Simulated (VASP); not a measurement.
# CaMg2 (P6_3/mmc) in VASP: a series of runs, part 2 of 2

VASP 6.6.1. Earlier steps stand in the parts before.

**4. Single point, r2SCAN**

This run uses another cell than the first one, of 30.92 Å³/atom.

POSCAR

```
CaMg2
1.0
    3.5363109167      0.0000000000      0.0000000000
   -1.7681554583      3.0625345637      0.0000000000
    0.0000000000      0.0000000000     17.1279884289
Ca Mg
2 4
Direct
    0.3333333333      0.6666666667      0.7500000000
    0.6666666667      0.3333333333      0.2500000000
    0.6666666667      0.3333333333      0.5790620000
    0.6666666667      0.3333333333      0.9209380000
    0.3333333333      0.6666666667      0.0790620000
    0.3333333333      0.6666666667      0.4209380000
```

INCAR.step1

```
SYSTEM = CaMg2
ALGO     = Normal         ! electronic algorithm
EDIFF    = 1E-4           ! SCF threshold, eV
ENCUT    = 520            ! plane-wave cutoff, eV
GGA      = PE             ! functional
ISMEAR   = -1             ! smearing method
LASPH    = .TRUE.         ! aspherical terms in the spheres
LCHARG   = .FALSE.        ! write CHGCAR
LREAL    = .FALSE.        ! projectors in reciprocal space
LWAVE    = .TRUE.         ! write WAVECAR
NBANDS   = 23             ! bands
NELM     = 80             ! most SCF steps
PREC     = Accurate       ! precision mode
SIGMA    = 0.1            ! smearing width, eV
```

INCAR.step2

```
SYSTEM = CaMg2
ALGO     = Normal         ! electronic algorithm
EDIFF    = 1E-6           ! SCF threshold, eV
ENCUT    = 520            ! plane-wave cutoff, eV
ISIF     = 2              ! what is computed and relaxed
ISMEAR   = -1             ! smearing method
ISTART   = 1            
LASPH    = .TRUE.         ! aspherical terms in the spheres
LCHARG   = .FALSE.        ! write CHGCAR
LMIXTAU  = .TRUE.       
LREAL    = .FALSE.        ! projectors in reciprocal space
LWAVE    = .FALSE.        ! write WAVECAR
METAGGA  = R2SCAN         ! meta-GGA
NBANDS   = 23             ! bands
NELM     = 80             ! most SCF steps
PREC     = Accurate       ! precision mode
SIGMA    = 0.1            ! smearing width, eV
```

KPOINTS

```
k-points
0
G
  8 8 2
  0 0 0
```

Potentials or basis: VASP PAW PBE potentials, release 64 (Ca_sv, Mg).

Command:

```bash
$ cat potpaw_PBE.64/Ca_sv/POTCAR potpaw_PBE.64/Mg/POTCAR > POTCAR
$ cp INCAR.step1 INCAR
$ mpirun -np 1 vasp_std > vasp.out
$ cp INCAR.step2 INCAR
$ mpirun -np 1 vasp_std > vasp.out
```

OUTCAR:

```text
SYSTEM = CaMg2
   EDIFF = 1E-6
   ENCUT = 520
   ISIF = 2
   ISMEAR = -1
   ISTART = 1
   LASPH = .TRUE.
   LREAL = .FALSE.
   METAGGA = R2SCAN
   NELM = 80
   PREC = Accurate

 ion  position               nearest neighbor table
   1  0.333  0.667  0.750-
   2  0.667  0.333  0.250-
   3  0.667  0.333  0.579-   6 3.39   6 3.39   6 3.39
   4  0.667  0.333  0.921-   5 3.39   5 3.39   5 3.39
   5  0.333  0.667  0.079-   4 3.39   4 3.39   4 3.39
   6  0.333  0.667  0.421-   3 3.39   3 3.39   3 3.39

  LATTYP: Found a hexagonal cell.
 ALAT       =     3.5363109167
 C/A-ratio  =     4.8434622499

  Lattice vectors:

 A1 = (   3.5363109167,   0.0000000000,   0.0000000000)
 A2 = (  -1.7681554583,   3.0625345637,   0.0000000000)
 A3 = (   0.0000000000,   0.0000000000,  17.1279884289)

Analysis of symmetry for initial positions (statically):
=====================================================================
 Subroutine PRICEL returns:
 Original cell was already a primitive cell.

 Routine SETGRP: Setting up the symmetry group for a
 hexagonal supercell.

 Subroutine GETGRP returns: Found 24 space group operations
 (whereof 12 operations were pure point group operations)
 out of a pool of 24 trial point group operations.

The static configuration has the point symmetry D_3d.
 The point group associated with its full space group is D_6h.

Analysis of symmetry for dynamics (positions and initial velocities):
=====================================================================
 Subroutine PRICEL returns:
 Original cell was already a primitive cell.

 Routine SETGRP: Setting up the symmetry group for a
 hexagonal supercell.

 Subroutine GETGRP returns: Found 24 space group operations
 (whereof 12 operations were pure point group operations)
 out of a pool of 24 trial point group operations.

The dynamic configuration has the point symmetry D_3d.
 The point group associated with its full space group is D_6h.

 Subroutine INISYM returns: Found 24 space group operations
 (whereof 12 operations are pure point group operations),
 and found     1 'primitive' translations

----------------------------------------------------------------------------------------

                                     Primitive cell

  volume of cell :     185.4974

  direct lattice vectors                    reciprocal lattice vectors
     3.536310917  0.000000000  0.000000000     0.282780565  0.163263464  0.000000000
    -1.768155458  3.062534564  0.000000000     0.000000000  0.326526927  0.000000000
     0.000000000  0.000000000 17.127988429     0.000000000  0.000000000  0.058383972

  length of vectors
     3.536310917  3.536310461 17.127988429     0.326526885  0.326526927  0.058383972

  position of ions in fractional coordinates (direct lattice)
     0.333333333  0.666666667  0.750000000
     0.666666667  0.333333333  0.250000000
     0.666666667  0.333333333  0.579062000
     0.666666667  0.333333333  0.920938000
     0.333333333  0.666666667  0.079062000
     0.333333333  0.666666667  0.420938000

[... 28 lines left out ...]
     0.000000000  0.000000000  0.000000000

 Subroutine IBZKPT returns following result:
 ===========================================

 Found     20 irreducible k-points:

 Following reciprocal coordinates:
            Coordinates               Weight
  0.000000  0.000000  0.000000      1.000000
  0.125000  0.000000  0.000000      6.000000
  0.250000  0.000000  0.000000      6.000000
  0.375000  0.000000  0.000000      6.000000
  0.500000  0.000000  0.000000      3.000000
  0.125000  0.125000  0.000000      6.000000
[... 12 lines left out ...]
  0.250000  0.250000  0.500000      6.000000
  0.375000  0.250000  0.500000      6.000000
   k-points           NKPTS =     20   k-points in BZ     NKDIM =     20   number of bands    NBANDS=     23
   number of dos      NEDOS =    301   number of ions     NIONS =      6
   total plane-waves  NPLWV = 100352
   dimension x,y,z NGX =    28 NGY =   28 NGZ =  128
   dimension x,y,z NGXF=    56 NGYF=   56 NGZF=  256
   ions per type =               2   4
   NGX,Y,Z   is equivalent  to a cutoff of  13.16, 13.16, 12.42 a.u.
   NGXF,Y,Z  is equivalent  to a cutoff of  26.33, 26.33, 24.85 a.u.
 SYSTEM =  CaMg2
   PREC   = accura    normal or accurate (medium, high low for compatibility)
   ISTART =      1    job   : 0-new  1-cont  2-samecut
   ICHARG =      0    charge: 1-file 2-atom 10-const
   ISPIN  =      1    spin polarized calculation?
   LNONCOLLINEAR =      F non collinear calculations
   LSORBIT =      F    spin-orbit coupling
   LASPH  =      T    aspherical Exc in radial PAW
   ENCUT  =  520.0 eV  38.22 Ry    6.18 a.u.   6.58  6.58 31.85*2*pi/ulx,y,z
   NELM   =     80;   NELMIN=  2; NELMDL=  0     # of ELM steps
   EDIFF  = 0.1E-05   stopping-criterion for ELM
   LREAL  =      F    real-space projection
   EDIFFG = 0.1E-04   stopping-criterion for IOM
   NSW    =      0    number of steps for IOM
   IBRION =     -1    ionic relax: 0-MD 1-quasi-New 2-CG
   NFREE  =      0    steps in history (QN), initial steepest desc. (CG)
   ISIF   =      2    stress and relaxation
   ISYM   =      2    0-nonsym 1-usesym 2-fastsym
   POTIM  = 0.5000    time-step for ionic-motion
   TEBEG  =    0.0;   TEEND  =   0.0 temperature during run
   PSTRESS=    0.0 pullay stress
   NELECT =      28.0000    total number of electrons
   NUPDOWN=      -1.0000    fix difference up-down
   EMIN   =  10.00;   EMAX   =-10.00  energy-range for DOS
   EFERMI =   0.00;   METHOD = LEGACY
   ISMEAR =    -1;   SIGMA  =   0.10  broadening in eV -4-tet -1-fermi 0-gaus
   EFERMI_NEDOS =   21; number of points for ismear=-14 and -15
   IALGO  =     38    algorithm
   IMIX   =      4    mixing-type and parameters
     AMIX     =   0.40;   BMIX     =  1.00
     AMIX_MAG =   1.60;   BMIX_MAG =  1.00
  volume/ion in A,a.u.               =      30.92       208.63
  Fermi-wavevector in a.u.,A,eV,Ry     =   0.871662  1.647203 10.337640  0.759795
  Thomas-Fermi vector in A             =   1.990802
   LORBIT       =      0    0 simple, 1 ext, 2 COOP (PROOUT), +10 PAW based schemes
   METAGGA = R2SCAN    functional components
   LHFCALC =     F    Hartree Fock is set to
   AEXX    =    0.0000 exact exchange contribution
   IVDW    =     0    specifies the selected vdW correction
   LEPSILON=     F    determine dielectric tensor
   LRPA    =     F    only Hartree local field effects (RPA)
 non-spin polarized calculation
  energy-cutoff  :      520.00
  volume of cell :      185.50
 maximum number of plane-waves:      5056
 NGX is ok and might be reduce to    28
   NGX = 13   NGY = 13   NGZ = 63

 number of electron      27.9999996 magnetization

 Free energy of the ion-electron system (eV)
  ---------------------------------------------------
  ext. energy  EPLUGINS =         0.00000000
  ---------------------------------------------------
  free energy    TOTEN  =       -29.97180352 eV

  energy without entropy =      -29.83110387  energy(sigma->0) =      -29.90145370

 E-fermi :   1.9642     XC(G=0):  -8.5223

 val. band max:        1.9536694984   @ k =   0.3750   0.1250   0.0000
 cond. band min:       1.9807974965   @ k =   0.3750   0.2500   0.5000
 fundamental gap:      0.0271279981
 Fermi energy:         1.9641754040

 k-point     1 :       0.0000    0.0000    0.0000
  band No.  band energies     occupation
      1     -41.4337      2.00000
      2     -41.4337      2.00000
      3     -21.5288      2.00000
      4     -21.5287      2.00000
      5     -21.4394      2.00000
      6     -21.4394      2.00000
[... 509 lines left out ...]
     22       3.8578      0.00000
     23       4.6902      0.00000

------------------------ aborting loop because EDIFF is reached ----------------------------------------

  FORCE on cell =-STRESS in cart. coord.  units (eV):
  Direction    XX          YY          ZZ          XY          YZ          ZX
  --------------------------------------------------------------------------------------
  -------------------------------------------------------------------------------------
  Total       -0.5648970     -0.5648968     -3.8089348     -0.0000000      0.0000000      0.0000000
  in kB       -4.8791258     -4.8791242    -32.8985171     -0.0000000      0.0000000      0.0000000
  external PRESSURE =     -14.2189224 kB  Pullay stress =       0.0000000 kB

 VOLUME and BASIS-vectors are now :
 -----------------------------------------------------------------------------
  energy-cutoff  :      520.00
  volume of cell :      185.50
      direct lattice vectors                 reciprocal lattice vectors
     3.536310917  0.000000000  0.000000000     0.282780565  0.163263464  0.000000000
    -1.768155458  3.062534564  0.000000000     0.000000000  0.326526927  0.000000000
     0.000000000  0.000000000 17.127988429     0.000000000  0.000000000  0.058383972

 POSITION                                       TOTAL-FORCE (eV/Angst)
 -----------------------------------------------------------------------------------
     -0.00000      2.04169     12.84599         0.000000     -0.000000     -0.000000
      1.76816      1.02084      4.28200         0.000000      0.000000     -0.000000
      1.76816      1.02084      9.91817        -0.000000     -0.000000     -0.168531
      1.76816      1.02084     15.77382        -0.000000      0.000000      0.168531
     -0.00000      2.04169      1.35417         0.000000     -0.000000     -0.168531
     -0.00000      2.04169      7.20982         0.000000      0.000000      0.168531
 -----------------------------------------------------------------------------------
    total drift:                               -0.000000      0.000000     -0.000000

  FREE ENERGIE OF THE ION-ELECTRON SYSTEM (eV)
  ---------------------------------------------------
  free  energy   TOTEN  =       -29.9718035234 eV

  energy  without entropy=      -29.8311038708  energy(sigma->0) =      -29.90145370
```

Wall time 2.7 min (1 thread of Intel Xeon 6975P-C (Granite Rapids), shared host); peak memory 0.38 GiB.

Results:

| Property | Result |
| --- | --- |
| Free energy | -29.9718 eV |
| Pressure | -1.4 GPa |
| Largest force | 0.169 eV/Å |
| Band gap on the k mesh | zero (bands 14 and 15 overlap by 1.52 eV) |

Forces on the atoms (eV/Å):
```
Ca   0.000  0.000  0.000
Ca   0.000  0.000  0.000
Mg   0.000  0.000 -0.169
Mg   0.000  0.000  0.169
Mg   0.000  0.000 -0.169
Mg   0.000  0.000  0.169
```

Stress tensor (GPa, compression positive):
```
-0.49  0.00  0.00
 0.00 -0.49  0.00
 0.00  0.00 -3.29
```

Caveat: the PAW data sets were made with another functional, which shifts forces and pressure a little.

**5. The runs side by side**

| cell | gap on the mesh (eV) | pressure (GPa) | largest force (eV/Å) |
| --- | --- | --- | --- |
| a = 3.491, b = 3.491, c = 16.910 Å, angles 90.0, 90.0, 120.0°, 6 atoms | none | -0.6 | 0.18 |
| a = 3.514, b = 3.514, c = 17.020 Å, angles 90.0, 90.0, 120.0°, 6 atoms | none | -1.0 | 0.18 |
| a = 3.536, b = 3.536, c = 17.128 Å, angles 90.0, 90.0, 120.0°, 6 atoms | none | -1.4 | 0.17 |

Alike in all rows: task single point; level r2SCAN; potentials or basis VASP PAW PBE potentials, release 64 (Ca_sv, Mg); no spin polarisation; k mesh 8 × 8 × 2; cutoff (eV) 520; smearing fermi-dirac 0.1 eV.

Caveats: the PAW data sets were made with another functional, which shifts forces and pressure a little.

Total energies depend on the potentials used, so only differences within one code and one set of settings carry meaning.

The gap in the log of VASP goes by the Fermi energy; the results here count the filled bands.